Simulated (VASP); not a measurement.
# Gap of GaS, level by level, part 3 of 4

Aim: compute the gap of GaS from the cheapest level upwards and hold each value against experiment. LASPH is on for some levels and off for others; the table marks which. The start is a cell from a database of measured crystal structures.

VASP 6.6.1, plane waves and PAW; the level of theory is named at each step.

Still holding for the runs below: Spin-orbit coupling is off here; it would split degenerate levels.

So far, least gap on mesh and path (eV): step 2 (bands, level LDA, k 5×5×1) 1.43; step 3 (bands, level PBEsol, k 5×5×1) 1.47; step 4 (bands, level PBE, k 5×5×1) 1.58.

## 5. Bands with TB-mBJ, k 5×5×1

This step: TB-mBJ; plane waves and PAW (Ga_d, S) (VASP 6.6.1).

TB-mBJ is a local potential fitted to gaps: it costs far less than a hybrid but gives no energy.

The input, INCAR:

```
SYSTEM = GaS
PREC = Accurate
ENCUT = 400
EDIFF = 1E-06
NELM = 150
ISMEAR = 0
SIGMA = 0.02
LREAL = .FALSE.
ALGO = Normal
METAGGA = MBJ
LASPH = .TRUE.
NBANDS = 59
LORBIT = 11
LWAVE = .FALSE.
LCHARG = .FALSE.
KPAR = 2
NCORE = 4
```

The input, POSCAR:

```
GaS
1.0
    3.5850000000      0.0000000000      0.0000000000
   -1.7925000000      3.1047010726      0.0000000000
    0.0000000000      0.0000000000     15.5000000000
Ga S
4 4
Direct
    0.3333333333      0.6666666667      0.1700000000
    0.6666666667      0.3333333333      0.6700000000
    0.3333333333      0.6666666667      0.3300000000
    0.6666666667      0.3333333333      0.8300000000
    0.3333333333      0.6666666667      0.6000000000
    0.6666666667      0.3333333333      0.1000000000
    0.3333333333      0.6666666667      0.9000000000
    0.6666666667      0.3333333333      0.4000000000
```

The input, KPOINTS:

```
Automatic mesh
0
Gamma
5 5 1
0 0 0
```

The input, KPOINTS_OPT:

```
Line mode
12
Line-mode
Reciprocal
  0.00000000   0.00000000   0.00000000 GAMMA
  0.50000000   0.00000000   0.00000000 M

  0.50000000   0.00000000   0.00000000 M
  0.33333333   0.33333333   0.00000000 K

  0.33333333   0.33333333   0.00000000 K
  0.00000000   0.00000000   0.00000000 GAMMA

  0.00000000   0.00000000   0.00000000 GAMMA
  0.00000000   0.00000000   0.50000000 A

  0.00000000   0.00000000   0.50000000 A
  0.50000000   0.00000000   0.50000000 L

  0.50000000   0.00000000   0.50000000 L
  0.33333333   0.33333333   0.50000000 H

  0.33333333   0.33333333   0.50000000 H
  0.00000000   0.00000000   0.50000000 A

  0.50000000   0.00000000   0.50000000 L
  0.50000000   0.00000000   0.00000000 M

  0.33333333   0.33333333   0.00000000 K
  0.33333333   0.33333333   0.50000000 H
```

The projector-augmented-wave data sets are Ga_d and S (PBE family, release 64).

Run with:

```bash
mpirun -np 8 vasp_std
```

Numbers of over 12 decimals in the logs are rounded to 6 here.

The log of the run:

```text
[banner, memory and clock lines left out]
running    8 mpi-ranks, on    1 nodes
[...]
[... a notice as in an earlier step ...]

 LDA part: xc-table for (None), standard interpolation
 POSCAR, INCAR and KPOINTS ok, starting setup
[...]
entering main loop
       N       E                     dE             d eps       ncg     rms          rms(c)
DAV:   1     0.124621386428E+04    0.12462E+04   -0.27245E+04   665   0.160E+03
DAV:   2     0.660412987701E+03   -0.58580E+03   -0.53315E+03   630   0.470E+02
DAV:   3     0.544667267757E+03   -0.11575E+03   -0.11235E+03   708   0.149E+02
DAV:   4     0.536846395815E+03   -0.78209E+01   -0.77391E+01   748   0.406E+01
[...]
DAV:  55     0.544647538594E+03   -0.17545E-05   -0.27515E-11   313   0.198E-05    0.252E-05
DAV:  56     0.544647534894E+03   -0.37005E-05   -0.28556E-12   313   0.235E-05    0.252E-05
DAV:  57     0.544647535218E+03    0.32445E-06   -0.34095E-12   313   0.144E-05
   1 F= 0.54464754E+03 E0= 0.54464754E+03  d E =-.756027E-22
 Start KPOINTS_OPT (optional k-point list driver)
k-point batch [1-5\108]
       N       E                     dE             ncg
DAV:   1     0.130374154185E+04    0.42060E+03      681
DAV:   2    -0.175396542801E+04   -0.30577E+04      638
DAV:   3    -0.233506451152E+04   -0.58110E+03      737
DAV:   4    -0.237175090531E+04   -0.36686E+02      732
DAV:   5    -0.237294834413E+04   -0.11974E+01      772
DAV:   6    -0.237300288911E+04   -0.54545E-01      849
DAV:   7    -0.237300342933E+04   -0.54022E-03      788
DAV:   8    -0.237300344333E+04   -0.13993E-04      841
DAV:   9    -0.237300344346E+04   -0.13646E-06      572
[...]
k-point batch [106-108\108]
       N       E                     dE             ncg
DAV:   1     0.558441319628E+04   -0.68253E+04      429
DAV:   2     0.379925700651E+04   -0.17852E+04      370
DAV:   3     0.346363518256E+04   -0.33562E+03      428
DAV:   4     0.344347974645E+04   -0.20155E+02      452
DAV:   5     0.344279110572E+04   -0.68864E+00      444
DAV:   6     0.344276293108E+04   -0.28175E-01      537
DAV:   7     0.344276268580E+04   -0.24528E-03      460
DAV:   8     0.344276267925E+04   -0.65495E-05      529
DAV:   9     0.344276267921E+04   -0.41730E-07      300
```

The job ended after 75 s (8 MPI ranks of Intel Xeon 6975P-C (Granite Rapids), shared host; peak memory 1.4 GiB; 9.8 min of CPU time).

OUTCAR, selected parts (step 5):

```text
  Total     -407.8433715   -407.8433715   -417.9759453      0.0000000      0.0000000      0.0000000
  in kB    -3787.5933104  -3787.5933105  -3881.6933284      0.0000000      0.0000000      0.0000000
  external PRESSURE =   -3818.9599831 kB  Pullay stress =       0.0000000 kB

 POSITION                                       TOTAL-FORCE (eV/Angst)
 -----------------------------------------------------------------------------------
     -0.00000      2.06980      2.63500        -0.000000      0.000000      3.121402
      1.79250      1.03490     10.38500         0.000000     -0.000000      3.121402
     -0.00000      2.06980      5.11500        -0.000000      0.000000     -3.121402
      1.79250      1.03490     12.86500        -0.000000     -0.000000     -3.121402
     -0.00000      2.06980      9.30000         0.000000     -0.000000      0.907389
      1.79250      1.03490      1.55000         0.000000      0.000000      0.907389
     -0.00000      2.06980     13.95000         0.000000     -0.000000     -0.907389
      1.79250      1.03490      6.20000         0.000000      0.000000     -0.907389
 -----------------------------------------------------------------------------------
    total drift:                               -0.000000      0.000000     -0.000000

  FREE ENERGIE OF THE ION-ELECTRON SYSTEM (eV)
  ---------------------------------------------------
  free  energy   TOTEN  =       544.6475352181 eV

  energy  without entropy=      544.6475352181  energy(sigma->0) =      544.64753522

[... 2 parts as in an earlier step ...]

[... 1 further part left out ...]
[key lines of the parts left out:]
E-fermi :   4.1512
```

This functional is a potential without an energy, so its energies, forces and stress mean nothing and are not read.

Electronic bands along the path, in eV, zero at the valence-band top; v1 is the highest filled band, c1 the lowest empty one:

```csv
point,v4,v3,v2,v1,c1,c2,c3,c4
Γ,-1.55,-1.55,-1.23,0.00,2.76,3.29,3.88,4.10
0.45 of the way,-2.20,-2.06,-0.90,-0.41,3.38,3.70,3.80,3.85
M,-2.62,-2.27,-1.93,-1.49,2.25,2.71,2.76,3.31
0.45 of the way,-2.60,-2.19,-1.91,-1.49,2.75,2.87,3.39,3.93
K,-2.29,-2.29,-1.79,-1.78,2.47,2.87,4.10,4.10
0.45 of the way,-2.83,-2.21,-0.90,-0.84,3.47,3.69,3.98,4.24
Γ,-1.55,-1.55,-1.23,0.00,2.76,3.29,3.88,4.10
0.45 of the way,-1.56,-1.56,-1.05,-0.14,2.85,3.24,3.90,4.06
A,-1.58,-1.58,-0.58,-0.58,3.07,3.07,3.97,3.97
0.55 of the way,-2.26,-2.26,-0.74,-0.74,3.16,3.16,3.70,3.70
L,-2.45,-2.45,-1.70,-1.70,2.47,2.47,3.04,3.04
0.45 of the way,-2.34,-2.34,-1.68,-1.68,2.81,2.81,3.63,3.63
H,-2.41,-2.41,-1.71,-1.71,2.65,2.65,3.97,3.97
0.45 of the way,-2.62,-2.62,-0.85,-0.85,3.58,3.58,4.12,4.12
A,-1.58,-1.58,-0.58,-0.58,3.07,3.07,3.97,3.97
jump to L,-2.45,-2.45,-1.70,-1.70,2.47,2.47,3.04,3.04
0.45 of the way,-2.61,-2.33,-1.85,-1.56,2.32,2.62,2.86,3.22
M,-2.62,-2.27,-1.93,-1.49,2.25,2.71,2.76,3.31
jump to K,-2.29,-2.29,-1.79,-1.78,2.47,2.87,4.10,4.10
0.55 of the way,-2.36,-2.36,-1.74,-1.74,2.53,2.79,4.02,4.02
H,-2.41,-2.41,-1.71,-1.71,2.65,2.65,3.97,3.97
```

Of the projections kept (Ga, S), the largest for each band there; the rest of the weight can lie on other orbitals:

```csv
point,v4,v3,v2,v1,c1,c2,c3,c4
Γ,S 0.85,S 0.85,S 0.66,S 0.74,Ga 0.55,Ga 0.51,Ga 0.69,Ga 0.69
M,S 0.79,S 0.87,Ga 0.55,Ga 0.52,Ga 0.57,Ga 0.54,Ga 0.73,Ga 0.68
K,S 0.89,S 0.89,Ga 0.65,Ga 0.65,Ga 0.61,Ga 0.54,Ga 0.68,Ga 0.68
Γ,S 0.85,S 0.85,S 0.66,S 0.74,Ga 0.55,Ga 0.51,Ga 0.69,Ga 0.69
A,S 0.84,S 0.84,S 0.70,S 0.70,Ga 0.52,Ga 0.52,Ga 0.69,Ga 0.69
L,S 0.86,S 0.86,Ga 0.53,Ga 0.53,Ga 0.56,Ga 0.56,Ga 0.70,Ga 0.70
```

The gap is 2.25 eV, indirect, from Γ to M. Against LDA that is +0.82 eV; this run took 1.9 times the core time. The gap lies -0.33 eV from the measured 2.58 eV.

## 6. Starting orbitals for the hybrid

This step: PBE; plane waves and PAW (Ga_d, S) (VASP 6.6.1).

A hybrid converges badly from random orbitals, so a cheap semilocal run writes a WAVECAR on the same mesh first.

The input, INCAR:

```
SYSTEM = GaS
PREC = Accurate
ENCUT = 400
EDIFF = 1E-05
NELM = 100
ISMEAR = 0
SIGMA = 0.02
LREAL = .FALSE.
ALGO = Normal
GGA = PE
NBANDS = 47
LORBIT = 11
LWAVE = .TRUE.
LCHARG = .FALSE.
KPAR = 2
NCORE = 4
```

POSCAR is that of step 5.

KPOINTS is that of step 5.

Run with:

```bash
mpirun -np 8 vasp_std
```

The log of the run:

```text
[... set-up lines as in an earlier step ...]
 entering main loop
       N       E                     dE             d eps       ncg     rms          rms(c)
DAV:   1     0.693181622501E+03    0.69318E+03   -0.30156E+04   514   0.204E+03
DAV:   2     0.848155767287E+02   -0.60837E+03   -0.58437E+03   502   0.577E+02
DAV:   3    -0.258520682933E+02   -0.11067E+03   -0.10639E+03   565   0.171E+02
DAV:   4    -0.338872730045E+02   -0.80352E+01   -0.79759E+01   597   0.482E+01
DAV:   5    -0.341209255669E+02   -0.23365E+00   -0.23342E+00   654   0.821E+00    0.134E+01
DAV:   6    -0.331709662241E+02    0.94996E+00   -0.17357E+00   701   0.189E+01    0.891E+00
DAV:   7    -0.331358118921E+02    0.35154E-01   -0.13918E+00   548   0.542E+00    0.138E+00
DAV:   8    -0.331210410104E+02    0.14771E-01   -0.24611E-01   605   0.465E+00    0.133E+00
DAV:   9    -0.331233227138E+02   -0.22817E-02   -0.28951E-02   589   0.123E+00    0.372E-01
DAV:  10    -0.331226140077E+02    0.70871E-03   -0.37735E-03   717   0.429E-01    0.202E-01
DAV:  11    -0.331228726144E+02   -0.25861E-03   -0.14436E-03   573   0.201E-01    0.121E-01
DAV:  12    -0.331229856069E+02   -0.11299E-03   -0.14288E-04   605   0.931E-02    0.331E-02
DAV:  13    -0.331230071053E+02   -0.21498E-04   -0.35771E-05   462   0.320E-02    0.216E-02
DAV:  14    -0.331230095860E+02   -0.24807E-05   -0.69967E-06   373   0.197E-02
   1 F= -.33123010E+02 E0= -.33123010E+02  d E =-.411359E-12
 writing wavefunctions
```

Elapsed: 5 s, on 8 MPI ranks; peak memory 1.2 GiB.

OUTCAR, selected parts (step 6):

```text
   k-points           NKPTS =      5   k-points in BZ     NKDIM =      5   number of bands    NBANDS=     47

   NELECT =      76.0000    total number of electrons

 E-fermi :   4.0568

 k-point     1 :       0.0000    0.0000    0.0000
  band No.  band energies     occupation
    ...
     34       2.4485      2.00000
     35       2.5204      2.00000
     36       2.5412      2.00000
     37       2.5412      2.00000
     38       3.9655      2.00000
     39       5.6108      0.00000
     40       6.3128      0.00000
     41       6.8007      0.00000
     42       7.0070      0.00000
     43       8.6106      0.00000
    ...

  Total        2.5665367      2.5665367      1.4989305      0.0000000      0.0000000      0.0000000
  in kB       23.8351236     23.8351236     13.9203913      0.0000000      0.0000000      0.0000000
  external PRESSURE =      20.5302128 kB  Pullay stress =       0.0000000 kB

 POSITION                                       TOTAL-FORCE (eV/Angst)
 -----------------------------------------------------------------------------------
     -0.00000      2.06980      2.63500        -0.000000     -0.000000      0.245991
      1.79250      1.03490     10.38500         0.000000     -0.000000      0.245991
     -0.00000      2.06980      5.11500        -0.000000     -0.000000     -0.245991
      1.79250      1.03490     12.86500         0.000000     -0.000000     -0.245991
     -0.00000      2.06980      9.30000         0.000000      0.000000     -0.025500
      1.79250      1.03490      1.55000        -0.000000      0.000000     -0.025500
     -0.00000      2.06980     13.95000         0.000000      0.000000      0.025500
      1.79250      1.03490      6.20000         0.000000      0.000000      0.025500
 -----------------------------------------------------------------------------------
    total drift:                               -0.000000      0.000000      0.000000

  FREE ENERGIE OF THE ION-ELECTRON SYSTEM (eV)
  ---------------------------------------------------
  free  energy   TOTEN  =       -33.1230095860 eV

  energy  without entropy=      -33.1230095860  energy(sigma->0) =      -33.12300959

[... 8 parts as in an earlier step ...]

[... 7 further parts left out ...]
```

The gap is read on the k-mesh alone, so it is an upper bound where the band edges lie off the mesh.

A gap read on the k-mesh alone can miss the band edges.

Numbers from this step:

| Property | Result |
| --- | --- |
| SCF cycles | 14 |
| bands | 47 |
| Fermi energy | 4.057 eV |
| pressure | 2.053 GPa |
| conduction bottom at k | 0.4, 0, 0 |
| gap on the k-mesh | 1.633 eV |
| least direct gap on the k-mesh | 1.645 eV |

Force by atom:

```csv
atom,x (eV/Å),y (eV/Å),z (eV/Å),size
Ga1,0.000,0.000,0.246,0.246
Ga2,0.000,0.000,0.246,0.246
Ga3,0.000,0.000,-0.246,0.246
Ga4,0.000,0.000,-0.246,0.246
S5,0.000,0.000,-0.025,0.025
S6,0.000,0.000,-0.025,0.025
S7,0.000,0.000,0.025,0.025
S8,0.000,0.000,0.025,0.025
```

## 7. Bands with HSE06, k 5×5×1

This step: HSE06; plane waves and PAW (Ga_d, S) (VASP 6.6.1).

HSE06 mixes in a quarter of exact exchange at short range, at far higher cost; in semiconductors this cures much of the gap error, while metals seldom gain.

The input, INCAR:

```
SYSTEM = GaS
PREC = Accurate
ENCUT = 400
EDIFF = 1E-06
NELM = 100
ISMEAR = 0
SIGMA = 0.02
LREAL = .FALSE.
ALGO = Normal
LHFCALC = .TRUE.
AEXX = 0.25
GGA = PE
HFSCREEN = 0.2
LASPH = .TRUE.
NBANDS = 47
PRECFOCK = Fast
LORBIT = 11
LWAVE = .FALSE.
LCHARG = .FALSE.
KPAR = 2
```

POSCAR is that of step 6.

KPOINTS is that of step 6.

KPOINTS_OPT: that of step 5 with these lines changed.

```diff
@@ -1,3 +1,3 @@
 Line mode
-12
+6
 Line-mode
```

The run starts from files that an earlier step left in the folder.

Run with:

```bash
mpirun -np 8 vasp_std
```

The log of the run:

```text
[banner, memory and clock lines left out]
running    8 mpi-ranks, on    1 nodes
[...]
|                                                                             |
|           W    W    AA    RRRRR   N    N  II  N    N   GGGG   !!!           |
|           W    W   A  A   R    R  NN   N  II  NN   N  G    G  !!!           |
|           W    W  A    A  R    R  N N  N  II  N N  N  G       !!!           |
|           W WW W  AAAAAA  RRRRR   N  N N  II  N  N N  G  GGG   !            |
|           WW  WW  A    A  R   R   N   NN  II  N   NN  G    G                |
|           W    W  A    A  R    R  N    N  II  N    N   GGGG   !!!           |
|                                                                             |
|     For optimal performance we recommend to set                             |
|       NCORE = 2 up to number-of-cores-per-socket                            |
|     NCORE specifies how many cores store one orbital (NPAR=cpu/NCORE).      |
|     This setting can greatly improve the performance of VASP for DFT.       |
[...]
DAV:  12    -0.401472801795E+02    0.52724E-06   -0.60136E-07   352   0.111E-02
   1 F= -.40147280E+02 E0= -.40147280E+02  d E =-.351069E-21
 Start KPOINTS_OPT (optional k-point list driver)
k-point batch [1-5\54]
       N       E                     dE             ncg
DAV:   1     0.104974015114E+04   -0.29931E+04      560
DAV:   2    -0.247861881739E+04   -0.35284E+04      512
DAV:   3    -0.314644296295E+04   -0.66782E+03      560
DAV:   4    -0.321258500544E+04   -0.66142E+02      592
[...]
DAV:   8    -0.321588267600E+04   -0.91967E-04      640
DAV:   9    -0.321588267953E+04   -0.35317E-05      480
DAV:  10    -0.321588267974E+04   -0.20569E-06      400
[...]
k-point batch [51-54\54]
       N       E                     dE             ncg
DAV:   1     0.322426565233E+04   -0.92099E+04      408
DAV:   2     0.390818649804E+03   -0.28334E+04      408
DAV:   3    -0.100070643843E+03   -0.49089E+03      408
DAV:   4    -0.141475644242E+03   -0.41405E+02      520
DAV:   5    -0.142921373473E+03   -0.14457E+01      504
DAV:   6    -0.142963976638E+03   -0.42603E-01      608
DAV:   7    -0.142964892105E+03   -0.91547E-03      520
DAV:   8    -0.142964911725E+03   -0.19620E-04      544
DAV:   9    -0.142964912264E+03   -0.53944E-06      344
```

It took 28 min on 8 MPI ranks; peak memory 2.8 GiB; 2.7 h of CPU time.

From OUTCAR (step 7):

```text
 POSITION                                       TOTAL-FORCE (eV/Angst)
 -----------------------------------------------------------------------------------
     -0.00000      2.06980      2.63500        -0.000000     -0.000000      0.028583
      1.79250      1.03490     10.38500         0.000000     -0.000000      0.028583
     -0.00000      2.06980      5.11500        -0.000000      0.000000     -0.028583
      1.79250      1.03490     12.86500         0.000000      0.000000     -0.028583
     -0.00000      2.06980      9.30000        -0.000000      0.000000      0.276124
      1.79250      1.03490      1.55000        -0.000000     -0.000000      0.276124
     -0.00000      2.06980     13.95000        -0.000000     -0.000000     -0.276124
      1.79250      1.03490      6.20000         0.000000     -0.000000     -0.276124
 -----------------------------------------------------------------------------------
    total drift:                               -0.000004     -0.000011     -0.000002

  FREE ENERGIE OF THE ION-ELECTRON SYSTEM (eV)
  ---------------------------------------------------
  free  energy   TOTEN  =       -40.1472801795 eV

  energy  without entropy=      -40.1472801795  energy(sigma->0) =      -40.14728018

[... 1 part as in an earlier step ...]

[... 2 further parts left out ...]
[key lines of the parts left out:]
E-fermi :   3.5781
```

The k-mesh is coarse for exact exchange; levels may shift by about 0.1 eV on a finer one.

The electronic bands at the labelled points (eV, zero at the valence-band top; v1 is the highest filled band, c1 the lowest empty one):

```csv
point,v4,v3,v2,v1,c1,c2,c3,c4
Γ,-1.55,-1.55,-1.51,0.00,2.68,3.39,3.85,4.06
0.40 of the way,-2.20,-2.05,-1.09,-0.36,3.71,3.94,4.05,4.07
M,-2.81,-2.64,-2.29,-1.72,2.31,2.64,2.84,3.37
0.40 of the way,-3.03,-2.53,-2.25,-1.71,2.84,3.08,3.26,4.02
K,-2.65,-2.65,-2.04,-2.04,2.47,3.02,4.26,4.26
0.40 of the way,-3.37,-2.50,-1.21,-1.08,3.56,3.84,4.09,4.49
Γ,-1.55,-1.55,-1.51,0.00,2.68,3.39,3.85,4.06
0.40 of the way,-1.56,-1.56,-1.34,-0.14,2.77,3.34,3.86,4.03
A,-1.58,-1.58,-0.72,-0.72,3.10,3.10,3.93,3.93
0.40 of the way,-2.10,-2.10,-0.66,-0.66,3.80,3.80,4.06,4.06
L,-2.86,-2.86,-2.00,-2.00,2.55,2.55,3.01,3.01
0.40 of the way,-2.72,-2.72,-1.95,-1.95,2.96,2.96,3.60,3.60
H,-2.80,-2.80,-1.95,-1.95,2.71,2.71,4.11,4.11
0.40 of the way,-2.93,-2.93,-1.14,-1.14,3.70,3.70,4.30,4.30
A,-1.58,-1.58,-0.72,-0.72,3.10,3.10,3.93,3.93
jump to L,-2.86,-2.86,-2.00,-2.00,2.55,2.55,3.01,3.01
0.40 of the way,-2.84,-2.73,-2.17,-1.84,2.40,2.71,2.80,3.22
M,-2.81,-2.64,-2.29,-1.72,2.31,2.64,2.84,3.37
jump to K,-2.65,-2.65,-2.04,-2.04,2.47,3.02,4.26,4.26
0.60 of the way,-2.75,-2.75,-1.98,-1.98,2.56,2.88,4.16,4.16
H,-2.80,-2.80,-1.95,-1.95,2.71,2.71,4.11,4.11
```

Of the projections kept (Ga, S), the largest for each band there; the rest of the weight can lie on other orbitals:

```csv
point,v4,v3,v2,v1,c1,c2,c3,c4
Γ,S 0.83,S 0.83,S 0.63,S 0.72,Ga 0.54,Ga 0.51,Ga 0.70,Ga 0.70
M,S 0.76,S 0.84,Ga 0.59,Ga 0.55,Ga 0.58,Ga 0.75,Ga 0.58,Ga 0.69
K,S 0.86,S 0.86,Ga 0.68,Ga 0.68,Ga 0.64,Ga 0.54,Ga 0.69,Ga 0.69
Γ,S 0.83,S 0.83,S 0.63,S 0.72,Ga 0.54,Ga 0.51,Ga 0.70,Ga 0.70
A,S 0.83,S 0.83,S 0.67,S 0.67,Ga 0.51,Ga 0.51,Ga 0.70,Ga 0.70
L,S 0.82,S 0.82,Ga 0.57,Ga 0.57,Ga 0.59,Ga 0.59,Ga 0.71,Ga 0.71
```

The gap is 2.31 eV, indirect, from Γ to M. Against LDA that is +0.88 eV; this run took 43 times the core time, on fewer points of the path. The gap lies -0.27 eV from the measured 2.58 eV.

(Continued in part 4 of 4.)

[Lines on the potential files, build, host, timing and source positions are cut from VASP's logs without a mark.]

[Logs are printed without paths, hosts, clocks, repeated set-up lines and the standing remarks that a program may print on its own settings, such as how far it seeks lower states.]

[Hosts, paths, dates, database ids (printed as entryN), source tags and the programs' standing remarks are cut or masked in the printed files.]

[A measured line is paired with the nearest computed mode of its activity, which favours agreement.]

[In band tables of VASP the shares of atoms and orbitals are scaled to a sum of 1 inside the atoms' spheres.]
